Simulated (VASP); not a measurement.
# YHg (Pm-3m) in VASP: further runs, part 2 of 2

VASP 6.6.1.

## (4) Single point, r2SCAN

This run uses another cell than the first one, of 25.42 Å³/atom.

File POSCAR:

```
YHg
1.0
    3.7046958017      0.0000000000      0.0000000000
    0.0000000000      3.7046958017      0.0000000000
    0.0000000000      0.0000000000      3.7046958017
Y Hg
1 1
Direct
    0.5000000000      0.5000000000      0.5000000000
    0.0000000000      0.0000000000      0.0000000000
```

File INCAR.step1:

```
SYSTEM = YHg
PREC     = Accurate       ! precision mode
ENCUT    = 520            ! plane-wave cutoff, eV
ISMEAR   = 0              ! smearing method
SIGMA    = 0.1            ! smearing width, eV
LREAL    = .FALSE.        ! projectors in reciprocal space
LASPH    = .TRUE.         ! aspherical terms in the spheres
NELM     = 60             ! most SCF steps
NBANDS   = 18             ! bands
GGA      = PE             ! functional
ALGO     = Normal         ! electronic algorithm
EDIFF    = 1E-4           ! SCF threshold, eV
LWAVE    = .TRUE.         ! write WAVECAR
LCHARG   = .FALSE.        ! write CHGCAR
```

File INCAR.step2:

```
SYSTEM = YHg
PREC     = Accurate       ! precision mode
ENCUT    = 520            ! plane-wave cutoff, eV
EDIFF    = 1E-6           ! SCF threshold, eV
ISMEAR   = 0              ! smearing method
SIGMA    = 0.1            ! smearing width, eV
LREAL    = .FALSE.        ! projectors in reciprocal space
LASPH    = .TRUE.         ! aspherical terms in the spheres
NELM     = 60             ! most SCF steps
ALGO     = Normal         ! electronic algorithm
ISIF     = 2              ! what is computed and relaxed
LWAVE    = .FALSE.        ! write WAVECAR
LCHARG   = .TRUE.         ! write CHGCAR
METAGGA  = R2SCAN         ! meta-GGA
LMIXTAU  = .TRUE.       
LELF     = .TRUE.         ! ELF
LVHAR    = .TRUE.       
NBANDS   = 18             ! bands
ISTART   = 1
```

File KPOINTS:

```
regular mesh
0
G
  12 12 12
  0 0 0
```

Potentials or basis: VASP PAW PBE potentials, release 64 (Y_sv, Hg).

On the command line:

```bash
$ cat potpaw_PBE.64/Y_sv/POTCAR potpaw_PBE.64/Hg/POTCAR > POTCAR
$ cp INCAR.step1 INCAR
$ mpirun -np 1 vasp_std > vasp.out
$ cp INCAR.step2 INCAR
$ mpirun -np 1 vasp_std > vasp.out
```

OUTCAR:

```text
SYSTEM = YHg
   PREC = Accurate
   ENCUT = 520
   EDIFF = 1E-6
   ISMEAR = 0
   LREAL = .FALSE.
   LASPH = .TRUE.
   NELM = 60
   ISIF = 2
   METAGGA = R2SCAN
   ISTART = 1

 ion  position               nearest neighbor table
   1  0.500  0.500  0.500-   2 3.21   2 3.21   2 3.21   2 3.21   2 3.21   2 3.21   2 3.21   2 3.21

   2  0.000  0.000  0.000-   1 3.21   1 3.21   1 3.21   1 3.21   1 3.21   1 3.21   1 3.21   1 3.21

  LATTYP: Found a simple cubic cell.
 ALAT       =     3.7046958017

  Lattice vectors:

 A1 = (   3.7046958017,   0.0000000000,   0.0000000000)
 A2 = (   0.0000000000,   3.7046958017,   0.0000000000)
 A3 = (   0.0000000000,   0.0000000000,   3.7046958017)

Analysis of symmetry for initial positions (statically):
=====================================================================
 Subroutine PRICEL returns:
 Original cell was already a primitive cell.

 Routine SETGRP: Setting up the symmetry group for a
 simple cubic supercell.

 Subroutine GETGRP returns: Found 48 space group operations
[... 9 lines left out ...]

 Routine SETGRP: Setting up the symmetry group for a
 simple cubic supercell.

 Subroutine GETGRP returns: Found 48 space group operations
[... 11 lines left out ...]
                                     Primitive cell
[... 134 lines left out ...]
  ext. energy  EPLUGINS =         0.00000000
  ---------------------------------------------------
  free energy    TOTEN  =       -70.86375814 eV

  energy without entropy =      -70.85824930  energy(sigma->0) =      -70.86100372

 E-fermi :   3.9839     XC(G=0): -11.2851

 val. band max:        3.9591144696   @ k =   0.3333   0.2500   0.0000
 cond. band min:       3.9971779717   @ k =   0.1667   0.0000   0.0000
 fundamental gap:      0.0380635021
 Fermi energy:         3.9839251539

 k-point     1 :       0.0000    0.0000    0.0000
  band No.  band energies     occupation
      1     -40.9563      2.00000
      2     -20.1714      2.00000
      3     -20.1714      2.00000
      4     -20.1714      2.00000
      5      -4.4027      2.00000
      6      -4.1814      2.00000
[... 481 lines left out ...]
      5      -4.0774      2.00000
      6      -4.0264      2.00000
[... 10 lines left out ...]
     17       9.8159      0.00000
     18      11.4877      0.00000

 [... further k-points ...]
[... 5 lines left out ...]
  --------------------------------------------------------------------------------------
  -------------------------------------------------------------------------------------
  Total       -0.0079424     -0.0079424     -0.0079424     -0.0000000     -0.0000000      0.0000000
  in kB       -0.2502661     -0.2502661     -0.2502661     -0.0000000     -0.0000000      0.0000000
  external PRESSURE =      -0.2502661 kB  Pullay stress =       0.0000000 kB

 VOLUME and BASIS-vectors are now :
 -----------------------------------------------------------------------------
  energy-cutoff  :      520.00
  volume of cell :       50.85
      direct lattice vectors                 reciprocal lattice vectors
     3.704695802  0.000000000  0.000000000     0.269927695  0.000000000  0.000000000
     0.000000000  3.704695802  0.000000000     0.000000000  0.269927695  0.000000000
     0.000000000  0.000000000  3.704695802     0.000000000  0.000000000  0.269927695

 POSITION                                       TOTAL-FORCE (eV/Angst)
 -----------------------------------------------------------------------------------
      1.85235      1.85235      1.85235         0.000000      0.000000      0.000000
      0.00000      0.00000      0.00000         0.000000      0.000000      0.000000
 -----------------------------------------------------------------------------------
    total drift:                               -0.000000      0.000000      0.000000

  FREE ENERGIE OF THE ION-ELECTRON SYSTEM (eV)
  ---------------------------------------------------
  free  energy   TOTEN  =       -70.8637581439 eV

  energy  without entropy=      -70.8582492957  energy(sigma->0) =      -70.86100372
```

OUTCAR.step1:

```text
SYSTEM = YHg
   PREC = Accurate
   ENCUT = 520
   ISMEAR = 0
   LREAL = .FALSE.
   LASPH = .TRUE.
[... 727 lines left out ...]
      1.85235      1.85235      1.85235         0.000000      0.000000      0.000000
      0.00000      0.00000      0.00000         0.000000      0.000000      0.000000
 -----------------------------------------------------------------------------------
    total drift:                               -0.000000      0.000000      0.000000

  FREE ENERGIE OF THE ION-ELECTRON SYSTEM (eV)
  ---------------------------------------------------
  free  energy   TOTEN  =        -7.6629630454 eV

  energy  without entropy=       -7.6527190768  energy(sigma->0) =       -7.65784106
```

OSZICAR.step1:

```text
N       E                     dE             d eps       ncg     rms          rms(c)
DAV:   1     0.133719661671E+03    0.13372E+03   -0.11824E+04  3056   0.122E+03
DAV:   2    -0.182062667507E+01   -0.13554E+03   -0.13150E+03  3306   0.306E+02
DAV:   3    -0.797064623871E+01   -0.61500E+01   -0.60982E+01  4772   0.528E+01
DAV:   4    -0.811412567042E+01   -0.14348E+00   -0.14312E+00  3672   0.590E+00
DAV:   5    -0.811664749827E+01   -0.25218E-02   -0.25205E-02  3744   0.633E-01    0.279E+01
DAV:   6    -0.773753401544E+01    0.37911E+00   -0.63594E-01  3358   0.699E+00    0.173E+01
DAV:   7    -0.766989274947E+01    0.67641E-01   -0.52674E-01  3460   0.464E+00    0.279E+00
DAV:   8    -0.766434950330E+01    0.55432E-02   -0.38954E-02  3374   0.136E+00    0.493E-01
DAV:   9    -0.766296089087E+01    0.13886E-02   -0.85285E-03  3498   0.631E-01    0.116E-01
DAV:  10    -0.766296304538E+01   -0.21545E-05   -0.40725E-04  3426   0.118E-01
   1 F= -.76629630E+01 E0= -.76578411E+01  d E =-.102440E-01
```

Run time: 3.1 min. Hardware: 1 thread of Intel Xeon Platinum 8488C (Sapphire Rapids), shared host; peak memory 0.24 GiB.

What came out:

```yaml
Free_energy: -70.8638 eV
Pressure: 0.0 GPa
Band_gap_on_the_k_mesh: zero (an odd number of electrons rules out a gap without spin polarisation)
```

Levels at points of the mesh, in eV from the Fermi level:
| k point | band 8 | band 9 | band 10 | band 11 | band 12 | band 13 | band 14 | band 15 | band 16 | band 17 |
| --- | --- | --- | --- | --- | --- | --- | --- | --- | --- | --- |
| (0.00, 0.00, 0.00) | -7.57 | -7.57 | -7.57 | 0.39 | 0.39 | 3.94 | 3.94 | 3.94 | 4.48 | 4.48 |
| (0.50, 0.00, 0.00) | -7.69 | -7.51 | -5.37 | -3.75 | 0.20 | 1.11 | 1.11 | 3.72 | 4.93 | 9.04 |
| (0.50, 0.50, 0.00) | -7.83 | -7.16 | -4.81 | -0.77 | -0.77 | 0.69 | 2.97 | 2.97 | 4.87 | 5.55 |
| (0.50, 0.50, 0.50) | -7.14 | -7.14 | -2.13 | -2.13 | -2.13 | -2.09 | 4.99 | 4.99 | 5.56 | 5.56 |

Caveat: the PAW data sets were made with another functional, which shifts forces and pressure a little; spin-orbit coupling is left out, which moves the levels of the heavy elements.

## (5) Single point, r2SCAN (26.19 Å³/atom)

This run uses another cell than the first one, of 26.19 Å³/atom.

File POSCAR:

```
YHg
1.0
    3.7413783438      0.0000000000      0.0000000000
    0.0000000000      3.7413783438      0.0000000000
    0.0000000000      0.0000000000      3.7413783438
Y Hg
1 1
Direct
    0.5000000000      0.5000000000      0.5000000000
    0.0000000000      0.0000000000      0.0000000000
```

File INCAR.step1:

```
SYSTEM = YHg
PREC = Accurate
ENCUT = 520
ISMEAR = 0
SIGMA = 0.1
LREAL = .False.
LASPH = .True.
NELM = 100
NBANDS = 18
GGA = PE
ALGO = Normal
EDIFF = 1E-4
LWAVE = .True.
LCHARG = .False.
```

File INCAR.step2:

```
SYSTEM = YHg
PREC = Accurate
ENCUT = 520
EDIFF = 1E-6
ISMEAR = 0
SIGMA = 0.1
LREAL = .False.
LASPH = .True.
NELM = 100
ALGO = Normal
ISIF = 2
LWAVE = .False.
LCHARG = .False.
METAGGA = R2SCAN
LMIXTAU = .True.
NBANDS = 18
ISTART = 1
```

File KPOINTS:

```
Automatic mesh
0
Gamma
  12 12 12
  0 0 0
```

On the command line:

```bash
$ cat potpaw_PBE.64/Y_sv/POTCAR potpaw_PBE.64/Hg/POTCAR > POTCAR
$ cp INCAR.step1 INCAR
$ mpirun -np 1 vasp_std > vasp.out
$ cp INCAR.step2 INCAR
$ mpirun -np 1 vasp_std > vasp.out
```

Wall time 3 min (1 thread of Intel Xeon Platinum 8488C (Sapphire Rapids), shared host); peak memory 0.25 GiB.

It converged, with:

| Quantity | Value |
| --- | --- |
| Free energy | -70.8541 eV |
| Pressure | -2.1 GPa |
| Band gap on the k mesh | zero (an odd number of electrons rules out a gap without spin polarisation) |

Levels at points of the mesh, in eV from the Fermi level:
| k point | band 8 | band 9 | band 10 | band 11 | band 12 | band 13 | band 14 | band 15 | band 16 | band 17 |
| --- | --- | --- | --- | --- | --- | --- | --- | --- | --- | --- |
| (0.00, 0.00, 0.00) | -7.49 | -7.49 | -7.49 | 0.39 | 0.39 | 3.82 | 3.82 | 3.82 | 4.38 | 4.38 |
| (0.50, 0.00, 0.00) | -7.61 | -7.44 | -5.33 | -3.67 | 0.24 | 1.11 | 1.11 | 3.63 | 4.78 | 8.78 |
| (0.50, 0.50, 0.00) | -7.73 | -7.11 | -4.75 | -0.76 | -0.76 | 0.64 | 2.88 | 2.88 | 4.72 | 5.33 |
| (0.50, 0.50, 0.50) | -7.09 | -7.09 | -2.13 | -2.03 | -2.03 | -2.03 | 4.84 | 4.84 | 5.37 | 5.37 |

Caveat: the PAW data sets were made with another functional, which shifts forces and pressure a little; spin-orbit coupling is left out, which moves the levels of the heavy elements.

## (6) Single point, r2SCAN (26.95 Å³/atom)

This run uses another cell than the first one, of 26.95 Å³/atom.

File POSCAR:

```
YHg
1.0
    3.7773553426      0.0000000000      0.0000000000
    0.0000000000      3.7773553426      0.0000000000
    0.0000000000      0.0000000000      3.7773553426
Y Hg
1 1
Direct
    0.5000000000      0.5000000000      0.5000000000
    0.0000000000      0.0000000000      0.0000000000
```

File INCAR.step1:

```
PREC = Accurate
ENCUT = 520
ISMEAR = 0
SIGMA = 0.1
LREAL = F
LASPH = T
NELM = 80
NBANDS = 18
GGA = PE
ALGO = Normal
EDIFF = 1E-4
LWAVE = T
LCHARG = F
```

File INCAR.step2:

```
PREC = Accurate
ENCUT = 520
EDIFF = 1E-6
ISMEAR = 0
SIGMA = 0.1
LREAL = F
LASPH = T
NELM = 80
ALGO = Normal
ISIF = 2
LWAVE = F
LCHARG = T
METAGGA = R2SCAN
LMIXTAU = T
LELF = T
LVHAR = T
NBANDS = 18
ISTART = 1
```

File KPOINTS:

```
Automatic mesh
0
Gamma
  12 12 12
```

Potentials or basis: VASP PAW PBE potentials, release 64 (Y_sv, Hg).

On the command line:

```bash
$ cat potpaw_PBE.64/Y_sv/POTCAR potpaw_PBE.64/Hg/POTCAR > POTCAR
$ cp INCAR.step1 INCAR
$ mpirun -np 1 vasp_std > vasp.out
$ cp INCAR.step2 INCAR
$ mpirun -np 1 vasp_std > vasp.out
```

Wall time 2.6 min (1 thread of Intel Xeon Platinum 8488C (Sapphire Rapids), shared host); peak memory 0.25 GiB.

The run converged. Its results:

* Free energy: -70.8265 eV
* Pressure: -3.8 GPa
* Band gap on the k mesh: zero (an odd number of electrons rules out a gap without spin polarisation)

Levels at points of the mesh, in eV from the Fermi level:
```tsv
k point	band 10	band 11	band 12	band 13	band 14	band 15
(0.00, 0.00, 0.00)	-7.42	0.39	0.39	3.71	3.71	3.71
(0.50, 0.00, 0.00)	-5.30	-3.59	0.26	1.11	1.11	3.53
(0.50, 0.50, 0.00)	-4.69	-0.76	-0.76	0.60	2.80	2.80
(0.50, 0.50, 0.50)	-2.16	-1.93	-1.93	-1.93	4.69	4.69
```

Caveat: the cell stands under tension; the PAW data sets were made with another functional, which shifts forces and pressure a little; spin-orbit coupling is left out, which moves the levels of the heavy elements.

## (7) Summary

```csv
cell,gap on the mesh (eV),pressure (GPa)
"a = 3.680 Å, 2 atoms",none,1.5
"a = 3.705 Å, 2 atoms",none,0.0
"a = 3.741 Å, 2 atoms",none,-2.1
"a = 3.777 Å, 2 atoms",none,-3.8
```

Alike in all rows: task single point; level r2SCAN; potentials or basis VASP PAW PBE potentials, release 64 (Y_sv, Hg); no spin polarisation; k mesh 12 × 12 × 12; cutoff (eV) 520; smearing gaussian 0.1 eV.

Caveats: the PAW data sets were made with another functional, which shifts forces and pressure a little; spin-orbit coupling is left out, which moves the levels of the heavy elements; the cell stands under tension (at least some runs).

Absolute energies hang on the potentials; compare differences alone.
